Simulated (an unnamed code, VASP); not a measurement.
# MoSe2 in two plane-wave programs, part 2 of 2

Aim: how closely do two programs agree when they are given the same cell, functional and k mesh? The structure shown comes from an earlier run, which isn't shown and may have moved the atoms alone.

VASP 6.6.1 and the unnamed code.

So far: The structure; the unnamed code: elastic constants, LDA.

## Step 3: VASP: elastic constants, LDA

Level of this step: LDA, no spin polarisation; plane waves and PAW (Mo_sv, Se) (VASP).

The same cell, functional (in two slightly different forms), mesh and smearing now go to VASP, with its own data sets.

Lines of VASP's logs that name or quote its potential files are left out.

The input, INCAR:

```
SYSTEM = MoSe2
PREC = Accurate
ENCUT = 500
EDIFF = 1E-08
NELM = 120
ISMEAR = 0
SIGMA = 0.02
LREAL = .FALSE.
ALGO = Normal
GGA = CA
NBANDS = 32
LASPH = .TRUE.
LORBIT = 11
LWAVE = .FALSE.
LCHARG = .FALSE.
ISIF = 3
IBRION = 6
NFREE = 2
POTIM = 0.015
NSW = 1
GGA_COMPAT = .FALSE.
EFERMI = MIDGAP
KPAR = 2
```

The input, POSCAR:

```
MoSe2
1.0
    3.2483283700      0.0000000000      0.0000000000
   -1.6241641850      2.8131348883      0.0000000000
    0.0000000000      0.0000000000     12.7414828677
Mo Se
2 4
Direct
    0.3333333333      0.6666666667      0.2500000000
    0.6666666667      0.3333333333      0.7500000000
    0.3333333333      0.6666666667      0.6199247977
    0.6666666667      0.3333333333      0.1199247977
    0.3333333333      0.6666666667      0.8800752023
    0.6666666667      0.3333333333      0.3800752023
```

The input, KPOINTS:

```
Automatic mesh
0
Gamma
9 9 2
0 0 0
```

PAW data sets: Mo_sv and Se (LDA family, release 64).

Launch:

```bash
$ mpirun -np 2 vasp_std
```

Numbers of over 12 decimals in the logs are rounded to 6 here.

The log of the run:

```text
[banner, memory and clock lines left out]
running    2 mpi-ranks, on    1 nodes
 distrk:  each k-point on    1 cores,    2 groups
 distr:  one band on    1 cores,    1 groups

 POSCAR found type information on POSCAR MoSe
 POSCAR found :  2 types and       6 ions
 LDA part: xc-table for (Slater(with rela. corr.)+CA(PZ))
 , standard interpolation
 POSCAR, INCAR and KPOINTS ok, starting setup
 FFT: planning ... GRIDC
 FFT: planning ... GRID_SOFT
 FFT: planning ... GRID
 WAVECAR not read
 entering main loop
       N       E                     dE             d eps       ncg     rms          rms(c)
DAV:   1     0.450273809318E+03    0.45027E+03   -0.28153E+04  1720   0.148E+03
DAV:   2    -0.196729383621E+02   -0.46995E+03   -0.45788E+03  1848   0.389E+02
DAV:   3    -0.467681738321E+02   -0.27095E+02   -0.26839E+02  1960   0.783E+01
DAV:   4    -0.472663703281E+02   -0.49820E+00   -0.49708E+00  1816   0.105E+01
DAV:   5    -0.472766603678E+02   -0.10290E-01   -0.10287E-01  1944   0.130E+00    0.276E+01
DAV:   6    -0.459314251465E+02    0.13452E+01   -0.12433E+01  1752   0.205E+01    0.746E+00
DAV:   7    -0.456050869534E+02    0.32634E+00   -0.76433E+00  1704   0.142E+01    0.723E+00
DAV:   8    -0.452709033514E+02    0.33418E+00   -0.12256E+00  1856   0.633E+00    0.172E+00
DAV:   9    -0.452724322175E+02   -0.15289E-02   -0.10577E-01  1936   0.156E+00    0.840E-01
DAV:  10    -0.452679220019E+02    0.45102E-02   -0.23196E-02  1920   0.951E-01    0.955E-02
DAV:  11    -0.452679887800E+02   -0.66778E-04   -0.84301E-04  1856   0.158E-01    0.425E-02
DAV:  12    -0.452679759470E+02    0.12833E-04   -0.66959E-05  1888   0.439E-02    0.234E-02
DAV:  13    -0.452679743960E+02    0.15511E-05   -0.38573E-05  1936   0.335E-02    0.141E-02
DAV:  14    -0.452679738030E+02    0.59299E-06   -0.47748E-06  1888   0.133E-02    0.151E-03
DAV:  15    -0.452679738537E+02   -0.50651E-07   -0.28208E-07  1888   0.213E-03    0.185E-03
DAV:  16    -0.452679738276E+02    0.26053E-07   -0.14961E-07  1968   0.224E-03    0.256E-04
DAV:  17    -0.452679738282E+02   -0.62664E-09   -0.43653E-09  1104   0.422E-04
   1 F= -.45267974E+02 E0= -.45267974E+02  d E =0.000000E+00
[... from here on, the cycles between the ionic steps are left out ...]
   2 F= -.45254963E+02 E0= -.45254963E+02  d E =0.000000E+00
   3 F= -.45242139E+02 E0= -.45242139E+02  d E =0.000000E+00
  14 F= -.45265884E+02 E0= -.45265884E+02  d E =0.000000E+00
  15 F= -.45265884E+02 E0= -.45265884E+02  d E =0.000000E+00
  16 F= -.45264814E+02 E0= -.45264814E+02  d E =0.000000E+00
  17 F= -.45264814E+02 E0= -.45264814E+02  d E =0.000000E+00
  18 F= -.45266975E+02 E0= -.45266975E+02  d E =0.000000E+00
  19 F= -.45266975E+02 E0= -.45266975E+02  d E =0.000000E+00
  20 F= -.45265012E+02 E0= -.45265012E+02  d E =0.000000E+00
 Finite differences progress:
  Degree of freedom:  10/ 10
  Displacement:        1/  2
  Total:              19/ 20
 bond charge predicted
       N       E                     dE             d eps       ncg     rms          rms(c)
DAV:   1    -0.452655576303E+02   -0.54526E-03   -0.80688E-01  1552   0.312E+00    0.485E-01
DAV:   2    -0.452674456458E+02   -0.18880E-02   -0.25065E-02  1904   0.620E-01    0.287E-01
DAV:   3    -0.452673853681E+02    0.60278E-04   -0.37933E-04  1648   0.116E-01    0.155E-01
DAV:   4    -0.452673681061E+02    0.17262E-04   -0.13222E-04  1912   0.562E-02    0.315E-02
DAV:   5    -0.452673628452E+02    0.52609E-05   -0.57622E-05  1960   0.470E-02    0.114E-02
DAV:   6    -0.452673614150E+02    0.14302E-05   -0.78238E-06  1912   0.155E-02    0.419E-03
DAV:   7    -0.452673612912E+02    0.12376E-06   -0.71884E-07  1816   0.402E-03    0.238E-03
DAV:   8    -0.452673612772E+02    0.14012E-07   -0.16502E-07  1664   0.234E-03    0.554E-04
DAV:   9    -0.452673612770E+02    0.15643E-09   -0.25492E-08  1384   0.821E-04
  21 F= -.45267361E+02 E0= -.45267361E+02  d E =0.000000E+00
 Finite differences progress:
  Degree of freedom:  10/ 10
  Displacement:        2/  2
  Total:              20/ 20
```

Hardware: 2 MPI ranks of Intel Xeon Platinum 8375C at 2.90GHz (Ice Lake), shared host.

OUTCAR, selected parts (step 3):

```text
ion  position               nearest neighbor table
   1  0.333  0.667  0.250-   4 2.50   6 2.50   4 2.50   6 2.50   4 2.50   6 2.50
   2  0.667  0.333  0.750-   3 2.50   5 2.50   3 2.50   5 2.50   3 2.50   5 2.50
   3  0.333  0.667  0.620-   2 2.50   2 2.50   2 2.50
   4  0.667  0.333  0.120-   1 2.50   1 2.50   1 2.50
   5  0.333  0.667  0.880-   2 2.50   2 2.50   2 2.50
   6  0.667  0.333  0.380-   1 2.50   1 2.50   1 2.50

  LATTYP: Found a hexagonal cell.
 ALAT       =     3.2483283700
 C/A-ratio  =     3.9224737823

 Subroutine GETGRP returns: Found 24 space group operations
 (whereof 12 operations were pure point group operations)

The static configuration has the point symmetry D_3d.
 The point group associated with its full space group is D_6h.

 Found     24 irreducible k-points:

   k-points           NKPTS =     24   k-points in BZ     NKDIM =     24   number of bands    NBANDS=     32

   dimension x,y,z NGX =    24 NGY =   24 NGZ =   96
   dimension x,y,z NGXF=    48 NGYF=   48 NGZF=  192

   ENCUT  =  500.0 eV  36.75 Ry    6.06 a.u.   5.92  5.92 23.23*2*pi/ulx,y,z

   NELECT =      52.0000    total number of electrons

 k-points in reciprocal lattice and weights: Automatic mesh
   0.00000000  0.00000000  0.00000000       0.006
   0.11111111  0.00000000  0.00000000       0.037
   0.22222222  0.00000000  0.00000000       0.037
   0.33333333  0.00000000  0.00000000       0.037
   0.44444444  0.00000000  0.00000000       0.037
   0.11111111  0.11111111  0.00000000       0.037
   0.22222222  0.11111111  0.00000000       0.074
   0.33333333  0.11111111  0.00000000       0.074
   0.44444444  0.11111111  0.00000000       0.037
[...]
0.33333333  0.22222222  0.50000000       0.074
   0.33333333  0.33333333  0.50000000       0.012

 average (electrostatic) potential at core
       1 -74.9738       2 -74.9711       3 -57.6564       4 -57.6630       5 -57.6535
       6 -57.6655

 E-fermi :   7.3273

 k-point     1 :       0.0000    0.0000    0.0000
  band No.  band energies     occupation
    ...
     22       5.4042      2.00000
     23       5.4042      2.00000
     24       5.6335      2.00000
     25       6.1761      2.00000
     26       6.9122      2.00000
     27       9.4656      0.00000
     28       9.4657      0.00000
     29       9.5456      0.00000
     30       9.5456      0.00000
     31       9.6484      0.00000
    ...

 k-point     2 :       0.1111    0.0000    0.0000
  band No.  band energies     occupation
    ...
     22       5.1273      2.00000
     23       5.3664      2.00000
     24       5.6831      2.00000
     25       6.3542      2.00000
     26       6.6047      2.00000
     27       9.0472      0.00000
     28       9.0952      0.00000
     29       9.1881      0.00000
     30       9.2989      0.00000
     31       9.3528      0.00000
    ...

 k-point     3 :       0.2222    0.0000    0.0000
  band No.  band energies     occupation
    ...
     22       4.9549      2.00000
     23       5.0278      2.00000
     24       5.6116      2.00000
     25       5.7876      2.00000
     26       5.8228      2.00000
     27       8.1204      0.00000
     28       8.8226      0.00000
     29       8.8493      0.00000
     30       8.9863      0.00000
     31       9.1353      0.00000
    ...

 Eigenvectors and eigenvalues of the dynamical matrix
 ----------------------------------------------------

   1 f  =   10.756266 THz    67.583611 2PiTHz  358.790406 cm-1    44.484321 meV
             X         Y         Z           dx          dy          dz
     -0.000000  1.875423  3.185371    -0.000000    0.000000   -0.557199
      1.624164  0.937712  9.556112     0.000000    0.000000    0.557199
     -0.000000  1.875423  7.898761    -0.000000   -0.000000   -0.307839
      1.624164  0.937712  1.528020     0.000000   -0.000000    0.307839
     -0.000000  1.875423 11.213463    -0.000000   -0.000000   -0.307839
      1.624164  0.937712  4.842722     0.000000   -0.000000    0.307839

   2 f  =   10.648125 THz    66.904145 2PiTHz  355.183232 cm-1    44.037088 meV
             X         Y         Z           dx          dy          dz
     -0.000000  1.875423  3.185371     0.000000   -0.000000    0.557750
      1.624164  0.937712  9.556112     0.000000    0.000000    0.557750
     -0.000000  1.875423  7.898761    -0.000000   -0.000000   -0.307339
      1.624164  0.937712  1.528020    -0.000000    0.000000   -0.307339
     -0.000000  1.875423 11.213463    -0.000000   -0.000000   -0.307339
      1.624164  0.937712  4.842722    -0.000000    0.000000   -0.307339

   3 f  =    8.704885 THz    54.694407 2PiTHz  290.363718 cm-1    36.000497 meV
             X         Y         Z           dx          dy          dz
     -0.000000  1.875423  3.185371     0.000001    0.557722   -0.000000
      1.624164  0.937712  9.556112     0.000001    0.557722   -0.000000
     -0.000000  1.875423  7.898761    -0.000000   -0.307365   -0.000000
      1.624164  0.937712  1.528020    -0.000000   -0.307365   -0.000000
     -0.000000  1.875423 11.213463    -0.000000   -0.307365    0.000000
      1.624164  0.937712  4.842722    -0.000000   -0.307365   -0.000000

   4 f  =    8.704885 THz    54.694407 2PiTHz  290.363718 cm-1    36.000497 meV
             X         Y         Z           dx          dy          dz
     -0.000000  1.875423  3.185371     0.557722   -0.000001   -0.000000
      1.624164  0.937712  9.556112     0.557722   -0.000001    0.000000
     -0.000000  1.875423  7.898761    -0.307365    0.000000   -0.000000
      1.624164  0.937712  1.528020    -0.307365    0.000000   -0.000000
     -0.000000  1.875423 11.213463    -0.307365    0.000000    0.000000
      1.624164  0.937712  4.842722    -0.307365    0.000000    0.000000

   5 f  =    8.698771 THz    54.655987 2PiTHz  290.159752 cm-1    35.975208 meV
             X         Y         Z           dx          dy          dz
     -0.000000  1.875423  3.185371     0.000000    0.558532    0.000000
      1.624164  0.937712  9.556112    -0.000000   -0.558532   -0.000000
     -0.000000  1.875423  7.898761     0.000000    0.306628    0.000000
      1.624164  0.937712  1.528020    -0.000000   -0.306628   -0.000000
     -0.000000  1.875423 11.213463     0.000000    0.306628   -0.000000
      1.624164  0.937712  4.842722    -0.000000   -0.306628   -0.000000

   6 f  =    8.698771 THz    54.655987 2PiTHz  290.159752 cm-1    35.975208 meV
             X         Y         Z           dx          dy          dz
     -0.000000  1.875423  3.185371    -0.558532    0.000000    0.000000
      1.624164  0.937712  9.556112     0.558532   -0.000000   -0.000000
     -0.000000  1.875423  7.898761    -0.306628    0.000000   -0.000000
      1.624164  0.937712  1.528020     0.306628   -0.000000    0.000000
     -0.000000  1.875423 11.213463    -0.306628    0.000000    0.000000
      1.624164  0.937712  4.842722     0.306628   -0.000000   -0.000000

   7 f  =    7.425727 THz    46.657220 2PiTHz  247.695597 cm-1    30.710326 meV
             X         Y         Z           dx          dy          dz
     -0.000000  1.875423  3.185371    -0.000000   -0.000000   -0.000000
      1.624164  0.937712  9.556112    -0.000000   -0.000000   -0.000000
     -0.000000  1.875423  7.898761     0.000000    0.000000   -0.500000
      1.624164  0.937712  1.528020     0.000000    0.000000   -0.500000
     -0.000000  1.875423 11.213463    -0.000000   -0.000000    0.500000
      1.624164  0.937712  4.842722    -0.000000   -0.000000    0.500000

   8 f  =    7.331622 THz    46.065941 2PiTHz  244.556594 cm-1    30.321140 meV
             X         Y         Z           dx          dy          dz
     -0.000000  1.875423  3.185371    -0.000000   -0.000000   -0.000000
      1.624164  0.937712  9.556112     0.000000    0.000000    0.000000
     -0.000000  1.875423  7.898761    -0.000000   -0.000000    0.500000
      1.624164  0.937712  1.528020     0.000000    0.000000   -0.500000
     -0.000000  1.875423 11.213463     0.000000    0.000000   -0.500000
      1.624164  0.937712  4.842722    -0.000000   -0.000000    0.500000

   9 f  =    5.147638 THz    32.343563 2PiTHz  171.706721 cm-1    21.288911 meV
             X         Y         Z           dx          dy          dz
     -0.000000  1.875423  3.185371     0.000000   -0.000000    0.000000
      1.624164  0.937712  9.556112    -0.000000   -0.000000   -0.000000
     -0.000000  1.875423  7.898761    -0.000008   -0.500000   -0.000000
      1.624164  0.937712  1.528020    -0.000008   -0.500000   -0.000000
     -0.000000  1.875423 11.213463     0.000008    0.500000   -0.000000
      1.624164  0.937712  4.842722     0.000008    0.500000    0.000000

  10 f  =    5.147638 THz    32.343563 2PiTHz  171.706721 cm-1    21.288911 meV
             X         Y         Z           dx          dy          dz
     -0.000000  1.875423  3.185371    -0.000000   -0.000000   -0.000000
      1.624164  0.937712  9.556112     0.000000   -0.000000    0.000000
     -0.000000  1.875423  7.898761     0.500000   -0.000008    0.000000
      1.624164  0.937712  1.528020     0.500000   -0.000008    0.000000
     -0.000000  1.875423 11.213463    -0.500000    0.000008   -0.000000
      1.624164  0.937712  4.842722    -0.500000    0.000008   -0.000000

  11 f  =    5.095867 THz    32.018278 2PiTHz  169.979834 cm-1    21.074804 meV
             X         Y         Z           dx          dy          dz
     -0.000000  1.875423  3.185371    -0.000000   -0.000000    0.000000
      1.624164  0.937712  9.556112    -0.000000   -0.000000   -0.000000
     -0.000000  1.875423  7.898761     0.000007   -0.500000   -0.000000
      1.624164  0.937712  1.528020    -0.000007    0.500000    0.000000
     -0.000000  1.875423 11.213463    -0.000007    0.500000    0.000000
      1.624164  0.937712  4.842722     0.000007   -0.500000   -0.000000

  12 f  =    5.095867 THz    32.018278 2PiTHz  169.979834 cm-1    21.074804 meV
             X         Y         Z           dx          dy          dz
     -0.000000  1.875423  3.185371    -0.000000   -0.000000   -0.000000
      1.624164  0.937712  9.556112    -0.000000    0.000000    0.000000
     -0.000000  1.875423  7.898761    -0.500000   -0.000007    0.000000
      1.624164  0.937712  1.528020     0.500000    0.000007    0.000000
     -0.000000  1.875423 11.213463     0.500000    0.000007    0.000000
      1.624164  0.937712  4.842722    -0.500000   -0.000007   -0.000000

  13 f  =    1.341680 THz     8.430024 2PiTHz   44.753625 cm-1     5.548740 meV
             X         Y         Z           dx          dy          dz
     -0.000000  1.875423  3.185371     0.000000    0.000000    0.435350
      1.624164  0.937712  9.556112    -0.000000    0.000000   -0.435350
     -0.000000  1.875423  7.898761    -0.000000    0.000000   -0.393999
      1.624164  0.937712  1.528020     0.000000    0.000000    0.393999
     -0.000000  1.875423 11.213463    -0.000000    0.000000   -0.393999
      1.624164  0.937712  4.842722     0.000000    0.000000    0.393999
    [... 43 further lines ...]
     -0.000000  1.875423 11.213463     0.000000   -0.000000   -0.394389
      1.624164  0.937712  4.842722     0.000000   -0.000000   -0.394389

 ELASTIC MODULI CONTR FROM IONIC RELAXATION (kBar)
 Direction    XX          YY          ZZ          XY          YZ          ZX
 --------------------------------------------------------------------------------
 XX        -406.8587   -240.3972   -864.3942      0.0000      0.0000     -0.0000
 YY        -240.3972   -406.8587   -864.3942     -0.0000     -0.0000      0.0000
 ZZ        -864.3942   -864.3942  -2308.7541      0.0000      0.0000     -0.0000
 XY           0.0000     -0.0000      0.0000    -83.2308     -0.0000      0.0000
 YZ           0.0000     -0.0000      0.0000     -0.0000  -1146.6588      0.0000
 ZX          -0.0000      0.0000     -0.0000     -0.0000      0.0000  -1146.6586
 --------------------------------------------------------------------------------

 TOTAL ELASTIC MODULI (kBar)
 Direction    XX          YY          ZZ          XY          YZ          ZX
 --------------------------------------------------------------------------------
 XX        1963.2383    455.0811    135.6739      0.0000      0.0000     -0.0000
 YY         455.0811   1963.2383    135.6739     -0.0000     -0.0000      0.0000
 ZZ         135.6739    135.6739    534.5972      0.0000      0.0000     -0.0000
 XY           0.0000     -0.0000      0.0000    754.0786     -0.0000      0.0000
 YZ           0.0000     -0.0000      0.0000     -0.0000    208.1023      0.0000
 ZX          -0.0000      0.0000     -0.0000     -0.0000      0.0000    208.1026
 --------------------------------------------------------------------------------

 total charge
# of ion       s       p       d       tot
------------------------------------------
    1        2.285   6.197   4.014  12.496
    2        2.285   6.197   4.014  12.496
    3        1.483   2.340   0.070   3.893
    4        1.483   2.340   0.070   3.893
    5        1.483   2.340   0.070   3.893
    6        1.483   2.340   0.070   3.893
--------------------------------------------------
tot         10.503  21.756   8.307  40.565

[... 3 further parts left out ...]
```

CONTCAR:

```
MoSe2
   1.00000000000000
     3.2483283699999999    0.0000000000000000    0.0000000000000000
    -1.6241641849999999    2.8131348883000000    0.0000000000000000
     0.0000000000000000    0.0000000000000000   12.7414828677000003
  Mo              Se
     2     4
Direct
     0.3333333332999970    0.6666666667000030    0.2500000000000000
     0.6666666667000030    0.3333333332999970    0.7500000000000000
     0.3333333332999970    0.6666666667000029    0.6187475406918688
     0.6666666667000030    0.3333333332999970    0.1199247977000013
     0.3333333332999970    0.6666666667000030    0.8800752022999987
     0.6666666667000030    0.3333333332999970    0.3800752022999987
```

The last energy, forces, stress and levels in OUTCAR belong to the last displaced cell, not to the cell of POSCAR.

Levels, forces or a CONTCAR printed for this step are those of its last displaced cell, not of the structure at rest.

## Step 4: Differences

Known differences besides the potentials themselves: the two LDA forms differ slightly; the data sets hold 92 valence electrons in the unnamed code (on its default PAW (the set named soft_2) files) and 52 in VASP; the cutoff is 590 eV in the unnamed code and 500 eV in VASP; VASP's log shows a relativistic correction to its local exchange, the unnamed code's none; VASP takes each elastic constant from one size of strain, the unnamed code from those that its log lists. Total energies have different zeros and are not compared.

Compared:

```
 quantity  unnamed  VASP  difference
C11 (GPa)   195.7  196.3     -0.32 %
C22 (GPa)   195.7  196.3     -0.32 %
C33 (GPa)    52.8   53.5     -1.31 %
C12 (GPa)    44.9   45.5     -1.37 %
C13 (GPa)    13.3   13.6     -2.09 %
C23 (GPa)    13.3   13.6     -2.09 %
C44 (GPa)    20.6   20.8     -0.97 %
C55 (GPa)    20.6   20.8     -0.97 %
C66 (GPa)    75.4   75.4     -0.01 %
```

## Step 5: Outcome

```json
{
 "difference in C13 (elastic constants, LDA)": "-2.1 %"
}
```

**Reading.** The difference in C13 is -2.1 % (elastic constants, LDA), within the 5 % picked in this series as the mark of a large difference. The data sets hold unlike numbers of valence electrons (92 in the unnamed code and 52 in VASP), so part of the differences may come from the potentials. Such differences can come from data sets, numerical settings and the points named under the comparisons, not from the functional's error against experiment.

[Lines on the potential files, build, host, timing and source positions are cut from VASP's logs without a mark.]

[Logs are printed without paths, hosts, clocks, repeated set-up lines and the standing remarks that a program may print on its own settings, such as how far it seeks lower states.]

[Hosts, paths, dates, database ids (printed as entryN), source tags and the programs' standing remarks are cut or masked in the printed files.]

[VASP runs that did not converge can be left out without a line of their own.]
